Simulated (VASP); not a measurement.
# K2AgBiCl6 (Fm-3m) in VASP: a series of runs

Runs on K2AgBiCl6. Level: r2SCAN. Tasks: single point.

Program: VASP 6.6.1. These are calculated values, not measurements. Logs are shortened: lines on timing, memory, paths and dates and some standing lists are left out, and cuts for length are marked.

## (1) The cell of the first run

The structure is cubic, space group Fm-3m (No. 225). Conventional cell: a = 10.487 Å, b = 10.487 Å, c = 10.487 Å, α = 90.00°, β = 90.00°, γ = 90.00°. K (site symmetry -43m) has 12 Cl at 3.71 Å and 4 Ag at 4.54 Å and 4 Bi at 4.54 Å within 4.9 Å. Ag (site symmetry m-3m) has 6 Cl at 2.59 Å within 3.4 Å. Within 3.5 Å of Bi (site symmetry m-3m) lie 6 Cl at 2.66 Å. Within 3.4 Å of Cl (site symmetry 4mm) lie 1 Ag at 2.59 Å and 1 Bi at 2.66 Å.

## (2) Single point, r2SCAN (28.83 Å³/atom)

File POSCAR:

```
K2AgBiCl6
1.0
    0.0000000000      5.2433792142      5.2433792142
    5.2433792142      0.0000000000      5.2433792142
    5.2433792142      5.2433792142      0.0000000000
K Ag Bi Cl
2 1 1 6
Direct
    0.7500000000      0.7500000000      0.7500000000
    0.2500000000      0.2500000000      0.2500000000
    0.5000000000      0.5000000000      0.5000000000
    0.0000000000      0.0000000000      0.0000000000
    0.7468127214      0.2531872786      0.2531872786
    0.2531872786      0.2531872786      0.7468127214
    0.2531872786      0.7468127214      0.7468127214
    0.2531872786      0.7468127214      0.2531872786
    0.7468127214      0.2531872786      0.7468127214
    0.7468127214      0.7468127214      0.2531872786
```

File INCAR.step1:

```
SYSTEM = K2AgBiCl6
ALGO = Normal
EDIFF = 1E-4
ENCUT = 520
GGA = PE
ISMEAR = 0
LASPH = .True.
LCHARG = .False.
LREAL = .False.
LWAVE = .True.
NBANDS = 54
NELM = 60
PREC = Accurate
SIGMA = 0.02
```

File INCAR.step2:

```
SYSTEM = K2AgBiCl6
ALGO = Normal
EDIFF = 1E-7
ENCUT = 520
ISIF = 2
ISMEAR = 0
ISTART = 1
LASPH = .True.
LCHARG = .False.
LMIXTAU = .True.
LREAL = .False.
LWAVE = .False.
METAGGA = R2SCAN
NBANDS = 54
NELM = 60
PREC = Accurate
SIGMA = 0.02
```

File KPOINTS:

```
k-points
0
Gamma
  6 6 6
  0 0 0
```

Potentials or basis: VASP PAW PBE potentials, release 64 (K_sv, Ag, Bi_d, Cl).

Command:

```sh
> cat potpaw_PBE.64/K_sv/POTCAR potpaw_PBE.64/Ag/POTCAR potpaw_PBE.64/Bi_d/POTCAR potpaw_PBE.64/Cl/POTCAR > POTCAR
> cp INCAR.step1 INCAR
> mpirun -np 1 vasp_std > vasp.out
> cp INCAR.step2 INCAR
> mpirun -np 1 vasp_std > vasp.out
```

OUTCAR:

```text
SYSTEM = K2AgBiCl6
   EDIFF = 1E-7
   ENCUT = 520
   ISIF = 2
   ISMEAR = 0
   ISTART = 1
   LASPH = .True.
   LREAL = .False.
   METAGGA = R2SCAN
   NELM = 60
   PREC = Accurate

 ion  position               nearest neighbor table
   1  0.750  0.750  0.750-
   2  0.250  0.250  0.250-
   3  0.500  0.500  0.500-   5 2.59   6 2.59   7 2.59   8 2.59   9 2.59  10 2.59
   4  0.000  0.000  0.000-   5 2.66   6 2.66   7 2.66   8 2.66   9 2.66  10 2.66
   5  0.747  0.253  0.253-   3 2.59   4 2.66
   6  0.253  0.253  0.747-   3 2.59   4 2.66
   7  0.253  0.747  0.747-   3 2.59   4 2.66
   8  0.253  0.747  0.253-   3 2.59   4 2.66
   9  0.747  0.253  0.747-   3 2.59   4 2.66
  10  0.747  0.747  0.253-   3 2.59   4 2.66

  LATTYP: Found a face centered cubic cell.
 ALAT       =    10.4867584284

  Lattice vectors:

 A1 = (   0.0000000000,   5.2433792142,   5.2433792142)
 A2 = (   5.2433792142,   0.0000000000,   5.2433792142)
 A3 = (   5.2433792142,   5.2433792142,   0.0000000000)

Analysis of symmetry for initial positions (statically):
=====================================================================
 Subroutine PRICEL returns:
 Original cell was already a primitive cell.

 Routine SETGRP: Setting up the symmetry group for a
 face centered cubic supercell.

 Subroutine GETGRP returns: Found 48 space group operations
 (whereof 48 operations were pure point group operations)
 out of a pool of 48 trial point group operations.

The static configuration has the point symmetry O_h .

Analysis of symmetry for dynamics (positions and initial velocities):
=====================================================================
 Subroutine PRICEL returns:
 Original cell was already a primitive cell.

 Routine SETGRP: Setting up the symmetry group for a
 face centered cubic supercell.

 Subroutine GETGRP returns: Found 48 space group operations
 (whereof 48 operations were pure point group operations)
 out of a pool of 48 trial point group operations.

The dynamic configuration has the point symmetry O_h .

 Subroutine INISYM returns: Found 48 space group operations
 (whereof 48 operations are pure point group operations),
 and found     1 'primitive' translations

----------------------------------------------------------------------------------------

                                     Primitive cell

  volume of cell :     288.3127

  direct lattice vectors                    reciprocal lattice vectors
     0.000000000  5.243379214  5.243379214    -0.095358352  0.095358352  0.095358352
     5.243379214  0.000000000  5.243379214     0.095358352 -0.095358352  0.095358352
     5.243379214  5.243379214  0.000000000     0.095358352  0.095358352 -0.095358352

  length of vectors
     7.415257997  7.415257997  7.415257997     0.165165510  0.165165510  0.165165510

  position of ions in fractional coordinates (direct lattice)
     0.750000000  0.750000000  0.750000000
     0.250000000  0.250000000  0.250000000
     0.500000000  0.500000000  0.500000000
     0.000000000  0.000000000  0.000000000
     0.746812721  0.253187279  0.253187279
     0.253187279  0.253187279  0.746812721
     0.253187279  0.746812721  0.746812721
     0.253187279  0.746812721  0.253187279
     0.746812721  0.253187279  0.746812721
     0.746812721  0.746812721  0.253187279

  ion indices of the primitive-cell ions
   primitive index   ion index
                 1           1
                 2           2
                 3           3
                 4           4
                 5           5
                 6           6
                 7           7
                 8           8
                 9           9
                10          10

----------------------------------------------------------------------------------------

 KPOINTS: k-points

Automatic generation of k-mesh.
 Grid dimensions read from file:
 generate k-points for:    6    6    6

 Generating k-lattice:

  Cartesian coordinates                     Fractional coordinates (reciprocal lattice)
    -0.015893059  0.015893059  0.015893059     0.166666667  0.000000000  0.000000000
     0.015893059 -0.015893059  0.015893059     0.000000000  0.166666667  0.000000000
     0.015893059  0.015893059 -0.015893059     0.000000000  0.000000000  0.166666667

  Length of vectors
     0.027527585  0.027527585  0.027527585

  Shift w.r.t. Gamma in fractional coordinates (k-lattice)
     0.000000000  0.000000000  0.000000000

 Subroutine IBZKPT returns following result:
 ===========================================

 Found     16 irreducible k-points:

 Following reciprocal coordinates:
            Coordinates               Weight
  0.000000  0.000000  0.000000      1.000000
  0.166667  0.000000  0.000000      8.000000
  0.333333  0.000000  0.000000      8.000000
  0.500000  0.000000  0.000000      4.000000
  0.166667  0.166667  0.000000      6.000000
  0.333333  0.166667  0.000000     24.000000
[... 8 lines left out ...]
 -0.333333  0.333333  0.166667     24.000000
 -0.333333  0.500000  0.166667     12.000000
   k-points           NKPTS =     16   k-points in BZ     NKDIM =     16   number of bands    NBANDS=     54
   number of dos      NEDOS =    301   number of ions     NIONS =     10
   total plane-waves  NPLWV = 175616
   dimension x,y,z NGX =    56 NGY =   56 NGZ =   56
   dimension x,y,z NGXF=   112 NGYF=  112 NGZF=  112
   ions per type =               2   1   1   6
   NGX,Y,Z   is equivalent  to a cutoff of  12.55, 12.55, 12.55 a.u.
   NGXF,Y,Z  is equivalent  to a cutoff of  25.11, 25.11, 25.11 a.u.
 SYSTEM =  K2AgBiCl6
   PREC   = accura    normal or accurate (medium, high low for compatibility)
   ISTART =      1    job   : 0-new  1-cont  2-samecut
   ICHARG =      0    charge: 1-file 2-atom 10-const
   ISPIN  =      1    spin polarized calculation?
   LNONCOLLINEAR =      F non collinear calculations
   LSORBIT =      F    spin-orbit coupling
   LASPH  =      T    aspherical Exc in radial PAW
   ENCUT  =  520.0 eV  38.22 Ry    6.18 a.u.  13.79 13.79 13.79*2*pi/ulx,y,z
   NELM   =     60;   NELMIN=  2; NELMDL=  0     # of ELM steps
   EDIFF  = 0.1E-06   stopping-criterion for ELM
   LREAL  =      F    real-space projection
   EDIFFG = 0.1E-05   stopping-criterion for IOM
   NSW    =      0    number of steps for IOM
   IBRION =     -1    ionic relax: 0-MD 1-quasi-New 2-CG
   NFREE  =      0    steps in history (QN), initial steepest desc. (CG)
   ISIF   =      2    stress and relaxation
   ISYM   =      2    0-nonsym 1-usesym 2-fastsym
   POTIM  = 0.5000    time-step for ionic-motion
   TEBEG  =    0.0;   TEEND  =   0.0 temperature during run
   PSTRESS=    0.0 pullay stress
   NELECT =      86.0000    total number of electrons
   NUPDOWN=      -1.0000    fix difference up-down
   EMIN   =  10.00;   EMAX   =-10.00  energy-range for DOS
   EFERMI =   0.00;   METHOD = LEGACY
   ISMEAR =     0;   SIGMA  =   0.02  broadening in eV -4-tet -1-fermi 0-gaus
   EFERMI_NEDOS =   21; number of points for ismear=-14 and -15
   IALGO  =     38    algorithm
   IMIX   =      4    mixing-type and parameters
     AMIX     =   0.40;   BMIX     =  1.00
     AMIX_MAG =   1.60;   BMIX_MAG =  1.00
  volume/ion in A,a.u.               =      28.83       194.56
  Fermi-wavevector in a.u.,A,eV,Ry     =   1.093838  2.067054 16.279123  1.196482
  Thomas-Fermi vector in A             =   2.230131
   LORBIT       =      0    0 simple, 1 ext, 2 COOP (PROOUT), +10 PAW based schemes
   METAGGA = R2SCAN    functional components
   LHFCALC =     F    Hartree Fock is set to
   AEXX    =    0.0000 exact exchange contribution
   IVDW    =     0    specifies the selected vdW correction
   LEPSILON=     F    determine dielectric tensor
   LRPA    =     F    only Hartree local field effects (RPA)
 non-spin polarized calculation
 Gauss-broadening in eV      SIGMA  =   0.02
  energy-cutoff  :      520.00
  volume of cell :      288.31
 maximum number of plane-waves:      7799
   NGX = 27   NGY = 27   NGZ = 27

 number of electron      86.0000004 magnetization

 Free energy of the ion-electron system (eV)
  ---------------------------------------------------
  ext. energy  EPLUGINS =         0.00000000
  ---------------------------------------------------
  free energy    TOTEN  =      -142.69495328 eV

  energy without entropy =     -142.69495328  energy(sigma->0) =     -142.69495328

 E-fermi :   2.0964     XC(G=0):  -8.5791

 val. band max:        1.8959203653   @ k =   0.5000   0.5000   0.0000
 cond. band min:       3.9198885245   @ k =   0.5000   0.0000   0.0000
 fundamental gap:      2.0239681592
 Fermi energy:         2.0963539211

 k-point     1 :       0.0000    0.0000    0.0000
  band No.  band energies     occupation
      1     -29.6589      2.00000
      2     -29.6581      2.00000
      3     -22.2059      2.00000
      4     -22.2059      2.00000
      5     -22.1305      2.00000
      6     -22.1305      2.00000
[... 46 lines left out ...]
     53       8.3426      0.00000
     54       8.3426      0.00000

 k-point     2 :       0.1667    0.0000    0.0000
  band No.  band energies     occupation
      1     -29.6588      2.00000
      2     -29.6582      2.00000
      3     -22.2059      2.00000
      4     -22.2059      2.00000
      5     -22.1305      2.00000
      6     -22.1305      2.00000
[... 46 lines left out ...]
     53       8.4556      0.00000
     54       8.4556      0.00000
[... 739 lines left out ...]
     53       8.7946      0.00000
     54       8.9501      0.00000

 k-point    16 :      -0.3333    0.5000    0.1667
  band No.  band energies     occupation
      1     -29.6585      2.00000
      2     -29.6584      2.00000
      3     -22.2060      2.00000
      4     -22.2059      2.00000
      5     -22.1305      2.00000
      6     -22.1305      2.00000
[... 46 lines left out ...]
     53       9.0616      0.00000
     54       9.0926      0.00000

------------------------ aborting loop because EDIFF is reached ----------------------------------------

  FORCE on cell =-STRESS in cart. coord.  units (eV):
  Direction    XX          YY          ZZ          XY          YZ          ZX
  --------------------------------------------------------------------------------------
  -------------------------------------------------------------------------------------
  Total        3.6673501      3.6673501      3.6673501     -0.0000000     -0.0000000     -0.0000000
  in kB       20.3797644     20.3797644     20.3797644     -0.0000000     -0.0000000     -0.0000000
  external PRESSURE =      20.3797644 kB  Pullay stress =       0.0000000 kB

 VOLUME and BASIS-vectors are now :
 -----------------------------------------------------------------------------
  energy-cutoff  :      520.00
  volume of cell :      288.31
      direct lattice vectors                 reciprocal lattice vectors
     0.000000000  5.243379214  5.243379214    -0.095358352  0.095358352  0.095358352
     5.243379214  0.000000000  5.243379214     0.095358352 -0.095358352  0.095358352
     5.243379214  5.243379214  0.000000000     0.095358352  0.095358352 -0.095358352

 POSITION                                       TOTAL-FORCE (eV/Angst)
 -----------------------------------------------------------------------------------
      7.86507      7.86507      7.86507         0.000000     -0.000000     -0.000000
      2.62169      2.62169      2.62169         0.000000      0.000000      0.000000
      5.24338      5.24338      5.24338         0.000000      0.000000     -0.000000
      0.00000      0.00000      0.00000         0.000000     -0.000000      0.000000
      2.65511      5.24338      5.24338         0.006413      0.000000      0.000000
      5.24338      5.24338      2.65511         0.000000      0.000000      0.006413
      7.83164      5.24338      5.24338        -0.006413      0.000000      0.000000
      5.24338      2.65511      5.24338         0.000000      0.006413      0.000000
      5.24338      7.83164      5.24338         0.000000     -0.006413      0.000000
      5.24338      5.24338      7.83164         0.000000      0.000000     -0.006413
 -----------------------------------------------------------------------------------
    total drift:                               -0.000000     -0.000000      0.000000

  FREE ENERGIE OF THE ION-ELECTRON SYSTEM (eV)
  ---------------------------------------------------
  free  energy   TOTEN  =      -142.6949532783 eV

  energy  without entropy=     -142.6949532783  energy(sigma->0) =     -142.69495328
```

It took 40 min on 1 thread of Intel Xeon 8259CL, shared host; peak memory 0.61 GiB.

What came out:

```yaml
Free_energy: -142.6950 eV
Pressure: 2.0 GPa
Largest_force: 0.006 eV/Å
Band_gap_on_the_k_mesh: 2.02 eV (least direct gap 3.18 eV)
```

Forces on the atoms (eV/Å):
```
K    0.000  0.000  0.000
K    0.000  0.000  0.000
Ag   0.000  0.000  0.000
Bi   0.000  0.000  0.000
Cl   0.006  0.000  0.000
Cl   0.000  0.000  0.006
Cl  -0.006  0.000  0.000
Cl   0.000  0.006  0.000
Cl   0.000 -0.006  0.000
Cl   0.000  0.000 -0.006
```

Caveat: the PAW data sets were made with another functional, which shifts forces and pressure a little; spin-orbit coupling is left out, which moves the levels of the heavy elements. A k mesh can miss the band edges.

## (3) Single point, r2SCAN (29.75 Å³/atom)

This run uses another cell than the first one, of 29.75 Å³/atom.

File POSCAR:

```
K2AgBiCl6
1.0
    0.0000000000      5.2985767359      5.2985767359
    5.2985767359      0.0000000000      5.2985767359
    5.2985767359      5.2985767359      0.0000000000
K Ag Bi Cl
2 1 1 6
Direct
    0.7500000000      0.7500000000      0.7500000000
    0.2500000000      0.2500000000      0.2500000000
    0.5000000000      0.5000000000      0.5000000000
    0.0000000000      0.0000000000      0.0000000000
    0.7476148082      0.2523851918      0.2523851918
    0.2523851918      0.2523851918      0.7476148082
    0.2523851918      0.7476148082      0.7476148082
    0.2523851918      0.7476148082      0.2523851918
    0.7476148082      0.2523851918      0.7476148082
    0.7476148082      0.7476148082      0.2523851918
```

File INCAR.step1:

```
SYSTEM = K2AgBiCl6
PREC = Accurate
ENCUT = 520
ISMEAR = 0
SIGMA = 0.02
LREAL = .False.
LASPH = .True.
NELM = 100
NBANDS = 54
GGA = PE
ALGO = Normal
EDIFF = 1E-4
LWAVE = .True.
LCHARG = .False.
```

File INCAR.step2:

```
SYSTEM = K2AgBiCl6
PREC = Accurate
ENCUT = 520
EDIFF = 1E-6
ISMEAR = 0
SIGMA = 0.02
LREAL = .False.
LASPH = .True.
NELM = 100
ALGO = Normal
ISIF = 2
LWAVE = .False.
LCHARG = .False.
METAGGA = R2SCAN
LMIXTAU = .True.
NBANDS = 54
ISTART = 1
```

File KPOINTS:

```
Automatic mesh
0
Gamma
  6 6 6
  0 0 0
```

Potentials or basis: VASP PAW PBE potentials, release 64 (K_sv, Ag, Bi_d, Cl).

Command:

```sh
> cat potpaw_PBE.64/K_sv/POTCAR potpaw_PBE.64/Ag/POTCAR potpaw_PBE.64/Bi_d/POTCAR potpaw_PBE.64/Cl/POTCAR > POTCAR
> cp INCAR.step1 INCAR
> mpirun -np 1 vasp_std > vasp.out
> cp INCAR.step2 INCAR
> mpirun -np 1 vasp_std > vasp.out
```

Run time: 37 min. Hardware: 1 thread of Intel Xeon 8259CL, shared host; peak memory 0.62 GiB.

Results (log left out):

| Property | Result |
| --- | --- |
| Free energy | -142.7821 eV |
| Pressure | 0.9 GPa |
| Largest force | 0.006 eV/Å |
| Band gap on the k mesh | 2.08 eV (least direct gap 3.18 eV) |

Forces in eV/Å, atoms in the order of the input:
```
K    0.000  0.000  0.000
K    0.000  0.000  0.000
Ag   0.000  0.000  0.000
Bi   0.000  0.000  0.000
Cl   0.006  0.000  0.000
Cl   0.000  0.000  0.006
Cl  -0.006  0.000  0.000
Cl   0.000  0.006  0.000
Cl   0.000 -0.006  0.000
Cl   0.000  0.000 -0.006
```

Levels at points of the mesh, in eV from the valence-band top:
| k point | band 40 | band 41 | band 42 | band 43 | band 44 | band 45 | band 46 | band 47 |
| --- | --- | --- | --- | --- | --- | --- | --- | --- |
| (0.00, 0.00, 0.00) | -2.16 | -2.16 | -0.79 | -0.79 | 2.90 | 2.90 | 2.90 | 3.58 |
| (0.50, 0.00, 0.00) | -2.13 | -1.83 | -1.50 | -1.50 | 2.08 | 4.15 | 4.15 | 5.05 |
| (0.50, 0.50, 0.00) | -1.93 | -1.93 | -0.79 | 0.00 | 3.39 | 3.39 | 3.73 | 5.36 |

Caveat: the PAW data sets were made with another functional, which shifts forces and pressure a little; spin-orbit coupling is left out, which moves the levels of the heavy elements. A k mesh can miss the band edges.
